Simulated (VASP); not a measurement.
# Si (I4/mmm) in VASP: notebook, part 2 of 3

VASP 6.6.1.

**3. Relaxation of shape and atoms at fixed volume, PBE (22.26 Å³/atom)**

This run uses another cell than the first one, of 22.26 Å³/atom.

The input, INCAR:

```
SYSTEM = Si
  ALGO = Normal
  EDIFF = 1E-7
  EDIFFG = -0.01
  ENCUT = 600
  GGA = PE
  IBRION = 2
  ISIF = 4
  ISMEAR = 0
  LASPH = .True.
  LCHARG = .False.
  LREAL = .False.
  LWAVE = .False.
  NELM = 80
  NSW = 50
  PREC = Accurate
  SIGMA = 0.01
```

The input, KPOINTS:

```
k-points
0
Gamma
  10 10 10
  0 0 0
```

The input, POSCAR:

```
Si
1.0
   -3.3788926967      3.3788926967      1.9496282361
    3.3788926967     -3.3788926967      1.9496282361
    3.3788926967      3.3788926967     -1.9496282361
Si
4
Direct
    0.1786098826      0.1786098826      0.3572197651
    0.8213901174      0.8213901174      0.6427802349
    0.1786098826      0.8213901174      0.0000000000
    0.8213901174      0.1786098826      0.0000000000
```

Potentials or basis: VASP PAW PBE potentials, release 64 (Si).

Run with:

```bash
$ cat potpaw_PBE.64/Si/POTCAR > POTCAR
$ mpirun -np 1 vasp_std > vasp.out
```

OUTCAR:

```text
SYSTEM = Si
   EDIFF = 1E-7
   EDIFFG = -0.01
   ENCUT = 600
   GGA = PE
   IBRION = 2
   ISIF = 4
   ISMEAR = 0
   LASPH = .True.
   LREAL = .False.
   NELM = 80
   NSW = 50
   PREC = Accurate

 ion  position               nearest neighbor table
   1  0.179  0.179  0.357-   2 2.38   2 2.38   3 2.41   4 2.41
   2  0.821  0.821  0.643-   1 2.38   1 2.38   4 2.41   3 2.41
   3  0.179  0.821  0.000-   4 2.38   4 2.38   2 2.41   1 2.41
   4  0.821  0.179  0.000-   3 2.38   3 2.38   2 2.41   1 2.41

  LATTYP: Found a body centered tetragonal cell.
 ALAT       =     6.7577853934
 C/A-ratio  =     0.5770021161

  Lattice vectors:

 A1 = (  -3.3788926967,   3.3788926967,   1.9496282361)
 A2 = (   3.3788926967,  -3.3788926967,   1.9496282361)
 A3 = (   3.3788926967,   3.3788926967,  -1.9496282361)

Analysis of symmetry for initial positions (statically):
=====================================================================
 Subroutine PRICEL returns:
 Original cell was already a primitive cell.

 Routine SETGRP: Setting up the symmetry group for a
 body centered tetragonal supercell.

 Subroutine GETGRP returns: Found 16 space group operations
 (whereof 16 operations were pure point group operations)
 out of a pool of 16 trial point group operations.
[... 178 lines left out ...]
  in kB      -22.9344779    -22.9344779    -24.0778385      0.0000000      0.0000000      0.0000000
  external PRESSURE =     -23.3155981 kB  Pullay stress =       0.0000000 kB
[... 101 lines left out ...]
--------------------------------------- Ionic step        4  -------------------------------------------

 number of electron      16.0000000 magnetization

 Free energy of the ion-electron system (eV)
  ---------------------------------------------------
  ext. energy  EPLUGINS =         0.00000000
  ---------------------------------------------------
  free energy    TOTEN  =       -21.27609852 eV

  energy without entropy =      -21.27609852  energy(sigma->0) =      -21.27609852

 E-fermi :   5.0397     XC(G=0):  -8.9047

 val. band max:        4.9734448757   @ k =   0.5000   0.5000   0.5000
 cond. band min:       5.4186256742   @ k =   0.3000   0.2000   0.2000
 fundamental gap:      0.4451807985
 Fermi energy:         5.0396748076

 k-point     1 :       0.0000    0.0000    0.0000
  band No.  band energies     occupation
      1      -6.7306      2.00000
      2      -2.7095      2.00000
      3      -0.4679      2.00000
      4      -0.4679      2.00000
      5       1.4037      2.00000
      6       3.6082      2.00000
      7       3.6082      2.00000
      8       4.4650      2.00000
      9       6.4826      0.00000
     10       6.4973      0.00000
     11       6.4973      0.00000
     12       7.3485      0.00000
[... 331 lines left out ...]
 k-point    24 :       0.4000    0.3000    0.0000
  band No.  band energies     occupation
      1      -5.1271      2.00000
      2      -3.9769      2.00000
      3      -1.9689      2.00000
      4       0.0470      2.00000
      5       1.0027      2.00000
      6       2.1882      2.00000
      7       3.0566      2.00000
      8       3.6787      2.00000
      9       6.3732      0.00000
     10       6.7726      0.00000
     11       8.0696      0.00000
     12       8.7992      0.00000

 [... further k-points ...]
[... 5 lines left out ...]
  --------------------------------------------------------------------------------------
  -------------------------------------------------------------------------------------
  Total       -1.2879900     -1.2879900     -1.2672620      0.0000000      0.0000000      0.0000000
  in kB      -23.1772803    -23.1772803    -22.8042823      0.0000000      0.0000000      0.0000000
  external PRESSURE =     -23.0529477 kB  Pullay stress =       0.0000000 kB
[... 19 lines left out ...]
  FREE ENERGIE OF THE ION-ELECTRON SYSTEM (eV)
  ---------------------------------------------------
  free  energy   TOTEN  =       -21.2760985189 eV

  energy  without entropy=      -21.2760985189  energy(sigma->0) =      -21.27609852

 reached required accuracy - stopping structural energy minimisation
```

OSZICAR:

```text
N       E                     dE             d eps       ncg     rms          rms(c)
DAV:   1     0.355875865002E+02    0.35588E+02   -0.64740E+03  2448   0.120E+03
DAV:   2    -0.189929559121E+02   -0.54581E+02   -0.50258E+02  3352   0.143E+02
DAV:   3    -0.215983899997E+02   -0.26054E+01   -0.25561E+01  3176   0.309E+01
DAV:   4    -0.216473750662E+02   -0.48985E-01   -0.48855E-01  3128   0.525E+00
[... 24 lines left out ...]
DAV:   1    -0.212761586903E+02   -0.98622E-04   -0.21166E-03  2736   0.276E-01    0.348E-02
DAV:   2    -0.212761172398E+02    0.41450E-04   -0.13922E-04  2948   0.845E-02    0.163E-02
DAV:   3    -0.212760987539E+02    0.18486E-04   -0.54120E-05  2892   0.458E-02    0.489E-03
DAV:   4    -0.212760985781E+02    0.17578E-06   -0.88007E-06  2848   0.193E-02    0.222E-03
DAV:   5    -0.212760985189E+02    0.59213E-07   -0.67691E-07  3028   0.513E-03
   4 F= -.21276099E+02 E0= -.21276099E+02  d E =-.384542E-04
```

CONTCAR:

```text
Si
   1.00000000000000
    -3.3814681284070902    3.3814681284070902    1.9466595715677120
     3.3814681284070902   -3.3814681284070902    1.9466595715677120
     3.3814681284070902    3.3814681284070902   -1.9466595715677120
  Si
     4
Direct
     0.1783734399563063    0.1783734399563063    0.3567468798126108
     0.8216265600436937    0.8216265600436937    0.6432531201873892
     0.1783734399563063    0.8216265600436937    1.0000000000000000
     0.8216265600436937    0.1783734399563063    0.0000000000000000

  0.00000000E+00  0.00000000E+00  0.00000000E+00
  0.00000000E+00  0.00000000E+00  0.00000000E+00
  0.00000000E+00  0.00000000E+00  0.00000000E+00
  0.00000000E+00  0.00000000E+00  0.00000000E+00
```

Run time: 2.4 min. Hardware: 1 thread of Intel Xeon 6975P-C (Granite Rapids), shared host; peak memory 0.32 GiB.

Results:

| Property | Result |
| --- | --- |
| Free energy | -21.2761 eV |
| Energy gained by relaxing | 0.1 meV/atom |
| Ionic steps | 4 |
| Pressure after relaxing | -2.3 GPa |
| Band gap on the k mesh | 0.45 eV (least direct gap 0.51 eV) |

The path:
```csv
step,energy change (eV),largest force (eV/Å),pressure (GPa),volume (Å³)
1,0.0000,0.0397,-2.33,89.03
2,-0.0002,0.0035,-2.31,89.03
3,-0.0002,0.0067,-2.31,89.03
4,-0.0002,0.0013,-2.31,89.03
```

Final structure:
```xyz
4
Lattice="-3.3815 3.3815 1.9467 3.3815 -3.3815 1.9467 3.3815 3.3815 -1.9467" Properties=species:S:1:pos:R:3 pbc="T T T"
Si    1.2063    1.2063    0.0000
Si    2.1751    2.1751    1.9467
Si    5.5566    1.2063    0.0000
Si   -2.1751    2.1751    1.9467
```

Levels at points of the mesh, in eV from the valence-band top:
```tsv
k point	band 4	band 5	band 6	band 7	band 8	band 9	band 10	band 11	band 12
(0.00, 0.00, 0.00)	-5.44	-3.57	-1.37	-1.37	-0.51	1.51	1.52	1.52	2.38
(0.50, 0.00, 0.00)	-5.98	-4.12	-3.30	-2.23	-1.35	0.96	2.33	3.07	3.51
(0.50, 0.50, 0.00)	-4.88	-2.67	-1.85	-1.76	-1.48	1.66	1.97	2.00	3.88
(0.50, 0.50, 0.50)	-4.71	-2.74	-0.16	0.00	0.00	0.51	2.71	3.42	4.02
```

**4. Relaxation of shape and atoms at fixed volume, PBE (22.91 Å³/atom)**

This run uses another cell than the first one, of 22.91 Å³/atom.

The input, INCAR:

```
SYSTEM = Si
PREC = Accurate ; ENCUT = 600
EDIFF = 1E-6 ; ISMEAR = 0
SIGMA = 0.01 ; LREAL = .False.
LASPH = .True. ; NELM = 60
ALGO = Normal ; ISIF = 4
LWAVE = .False. ; LCHARG = .False.
GGA = PE ; IBRION = 2
NSW = 50 ; EDIFFG = -0.01
```

The input, KPOINTS:

```
Automatic mesh
0
Gamma
  10 10 10
  0 0 0
```

The input, POSCAR:

```
Si
1.0
   -3.4136275306      3.4136275306      1.9657893688
    3.4136275306     -3.4136275306      1.9657893688
    3.4136275306      3.4136275306     -1.9657893688
Si
4
Direct
    0.1783833008      0.1783833008      0.3567666016
    0.8216166992      0.8216166992      0.6432333984
    0.1783833008      0.8216166992      0.0000000000
    0.8216166992      0.1783833008      0.0000000000
```

Potentials or basis: VASP PAW PBE potentials, release 64 (Si).

Run with:

```bash
$ cat potpaw_PBE.64/Si/POTCAR > POTCAR
$ mpirun -np 1 vasp_std > vasp.out
```

OUTCAR:

```text
SYSTEM = Si
   PREC = Accurate
   ENCUT = 600
   EDIFF = 1E-6
   ISMEAR = 0
   LREAL = .False.
   LASPH = .True.
   NELM = 60
   ISIF = 4
   GGA = PE
   IBRION = 2
   NSW = 50
   EDIFFG = -0.01

 ion  position               nearest neighbor table
   1  0.178  0.178  0.357-   2 2.40   2 2.40   3 2.44   4 2.44
   2  0.822  0.822  0.643-   1 2.40   1 2.40   4 2.44   3 2.44
   3  0.178  0.822  0.000-   4 2.40   4 2.40   2 2.44   1 2.44
   4  0.822  0.178  0.000-   3 2.40   3 2.40   2 2.44   1 2.44

  LATTYP: Found a body centered tetragonal cell.
 ALAT       =     6.8272550612
 C/A-ratio  =     0.5758652200

  Lattice vectors:

 A1 = (  -3.4136275306,   3.4136275306,   1.9657893688)
 A2 = (   3.4136275306,  -3.4136275306,   1.9657893688)
 A3 = (   3.4136275306,   3.4136275306,  -1.9657893688)

Analysis of symmetry for initial positions (statically):
=====================================================================
 Subroutine PRICEL returns:
 Original cell was already a primitive cell.

 Routine SETGRP: Setting up the symmetry group for a
 body centered tetragonal supercell.

 Subroutine GETGRP returns: Found 16 space group operations
 (whereof 16 operations were pure point group operations)
 out of a pool of 16 trial point group operations.

The static configuration has the point symmetry D_4h.

Analysis of symmetry for dynamics (positions and initial velocities):
=====================================================================
 Subroutine PRICEL returns:
 Original cell was already a primitive cell.

 Routine SETGRP: Setting up the symmetry group for a
 body centered tetragonal supercell.

 Subroutine GETGRP returns: Found 16 space group operations
 (whereof 16 operations were pure point group operations)
 out of a pool of 16 trial point group operations.

The dynamic configuration has the point symmetry D_4h.

 Subroutine INISYM returns: Found 16 space group operations
 (whereof 16 operations are pure point group operations),
[... 134 lines left out ...]
  energy-cutoff  :      600.00
  volume of cell :       91.63
 maximum number of plane-waves:      3088
 NGX is ok and might be reduce to    42
   NGX = 21   NGY = 21   NGZ = 21

--------------------------------------- Ionic step        1  -------------------------------------------

 number of electron      15.9999999 magnetization

 Free energy of the ion-electron system (eV)
  ---------------------------------------------------
  ext. energy  EPLUGINS =         0.00000000
  ---------------------------------------------------
  free energy    TOTEN  =       -21.22274583 eV

  energy without entropy =      -21.22274583  energy(sigma->0) =      -21.22274583

------------------------ aborting loop because EDIFF is reached ----------------------------------------

  FORCE on cell =-STRESS in cart. coord.  units (eV):
  Direction    XX          YY          ZZ          XY          YZ          ZX
  --------------------------------------------------------------------------------------
  -------------------------------------------------------------------------------------
  Total       -2.4074450     -2.4074450     -2.4550788      0.0000000      0.0000000     -0.0000000
  in kB      -42.0956977    -42.0956977    -42.9286050      0.0000000      0.0000000     -0.0000000
  external PRESSURE =     -42.3733334 kB  Pullay stress =       0.0000000 kB
[... 101 lines left out ...]
--------------------------------------- Ionic step        4  -------------------------------------------

 number of electron      15.9999999 magnetization

 Free energy of the ion-electron system (eV)
  ---------------------------------------------------
  ext. energy  EPLUGINS =         0.00000000
  ---------------------------------------------------
  free energy    TOTEN  =       -21.22293710 eV

  energy without entropy =      -21.22293710  energy(sigma->0) =      -21.22293710

 E-fermi :   4.7677     XC(G=0):  -8.7948

 val. band max:        4.6902575415   @ k =   0.5000   0.5000   0.5000
 cond. band min:       5.1278700988   @ k =   0.3000   0.2000   0.2000
 fundamental gap:      0.4376125573
 Fermi energy:         4.7677486570

 k-point     1 :       0.0000    0.0000    0.0000
  band No.  band energies     occupation
      1      -6.8109      2.00000
      2      -2.9051      2.00000
      3      -0.6803      2.00000
      4      -0.6803      2.00000
      5       1.2308      2.00000
      6       3.3912      2.00000
      7       3.3912      2.00000
      8       4.2102      2.00000
      9       6.1653      0.00000
     10       6.1653      0.00000
     11       6.2380      0.00000
     12       7.0954      0.00000
[... 331 lines left out ...]
 k-point    24 :       0.4000    0.3000   -0.0000
  band No.  band energies     occupation
      1      -5.2519      2.00000
      2      -4.1225      2.00000
      3      -2.1579      2.00000
      4      -0.1712      2.00000
      5       0.8508      2.00000
      6       2.0105      2.00000
      7       2.8375      2.00000
      8       3.4396      2.00000
      9       6.0767      0.00000
     10       6.4894      0.00000
     11       7.8044      0.00000
     12       8.5153      0.00000

 [... further k-points ...]
[... 5 lines left out ...]
  --------------------------------------------------------------------------------------
  -------------------------------------------------------------------------------------
  Total       -2.4122400     -2.4122400     -2.4068141      0.0000000     -0.0000000      0.0000000
  in kB      -42.1795414    -42.1795414    -42.0846671      0.0000000     -0.0000000      0.0000000
  external PRESSURE =     -42.1479166 kB  Pullay stress =       0.0000000 kB
[... 19 lines left out ...]
  FREE ENERGIE OF THE ION-ELECTRON SYSTEM (eV)
  ---------------------------------------------------
  free  energy   TOTEN  =       -21.2229371048 eV

  energy  without entropy=      -21.2229371048  energy(sigma->0) =      -21.22293710

 reached required accuracy - stopping structural energy minimisation
```

OSZICAR:

```text
N       E                     dE             d eps       ncg     rms          rms(c)
DAV:   1     0.355736085983E+02    0.35574E+02   -0.65383E+03  2448   0.121E+03
DAV:   2    -0.188618036532E+02   -0.54435E+02   -0.50053E+02  3292   0.144E+02
DAV:   3    -0.215081317765E+02   -0.26463E+01   -0.26062E+01  3200   0.312E+01
[... 20 lines left out ...]
       N       E                     dE             d eps       ncg     rms          rms(c)
DAV:   1    -0.212229791820E+02   -0.72891E-04   -0.14708E-03  2744   0.229E-01    0.285E-02
DAV:   2    -0.212229501117E+02    0.29070E-04   -0.94398E-05  3012   0.687E-02    0.136E-02
DAV:   3    -0.212229372134E+02    0.12898E-04   -0.38254E-05  2912   0.382E-02    0.410E-03
DAV:   4    -0.212229371048E+02    0.10861E-06   -0.62533E-06  2612   0.162E-02
   4 F= -.21222937E+02 E0= -.21222937E+02  d E =-.307630E-04
```

CONTCAR:

```text
Si
   1.00000000000000
    -3.4157302860105490    3.4157302860105490    1.9633697972578612
     3.4157302860105490   -3.4157302860105490    1.9633697972578612
     3.4157302860105490    3.4157302860105490   -1.9633697972578612
  Si
     4
Direct
     0.1781581819186423    0.1781581819186423    0.3563163638372847
     0.8218418180813576    0.8218418180813576    0.6436836361627152
     0.1781581819186423    0.8218418180813576    0.0000000000000000
     0.8218418180813576    0.1781581819186423    0.0000000000000000

  0.00000000E+00  0.00000000E+00  0.00000000E+00
  0.00000000E+00  0.00000000E+00  0.00000000E+00
  0.00000000E+00  0.00000000E+00  0.00000000E+00
  0.00000000E+00  0.00000000E+00  0.00000000E+00
```

Wall time 1.9 min (1 thread of Intel Xeon 6975P-C (Granite Rapids), shared host); peak memory 0.31 GiB.

What came out:

| Item | Value |
| --- | --- |
| Free energy | -21.2229 eV |
| Energy gained by relaxing | 0.0 meV/atom |
| Ionic steps | 4 |
| Pressure after relaxing | -4.2 GPa |
| Band gap on the k mesh | 0.44 eV (least direct gap 0.57 eV) |

Step by step:
| step | energy change (eV) | largest force (eV/Å) | pressure (GPa) | volume (Å³) |
| --- | --- | --- | --- | --- |
| 1 | 0.0000 | 0.0383 | -4.24 | 91.63 |
| 2 | -0.0002 | 0.0022 | -4.22 | 91.63 |
| 3 | -0.0002 | 0.0049 | -4.22 | 91.63 |
| 4 | -0.0002 | 0.0002 | -4.21 | 91.63 |

Final structure:
```
Si
1.0
    -3.41573    3.41573    1.96337
     3.41573   -3.41573    1.96337
     3.41573    3.41573   -1.96337
Si
4
Direct
  0.17816 0.17816 0.35632
  0.82184 0.82184 0.64368
  0.17816 0.82184 0.00000
  0.82184 0.17816 0.00000
```

A k mesh can miss the band edges.

[end of part 2 of 3]
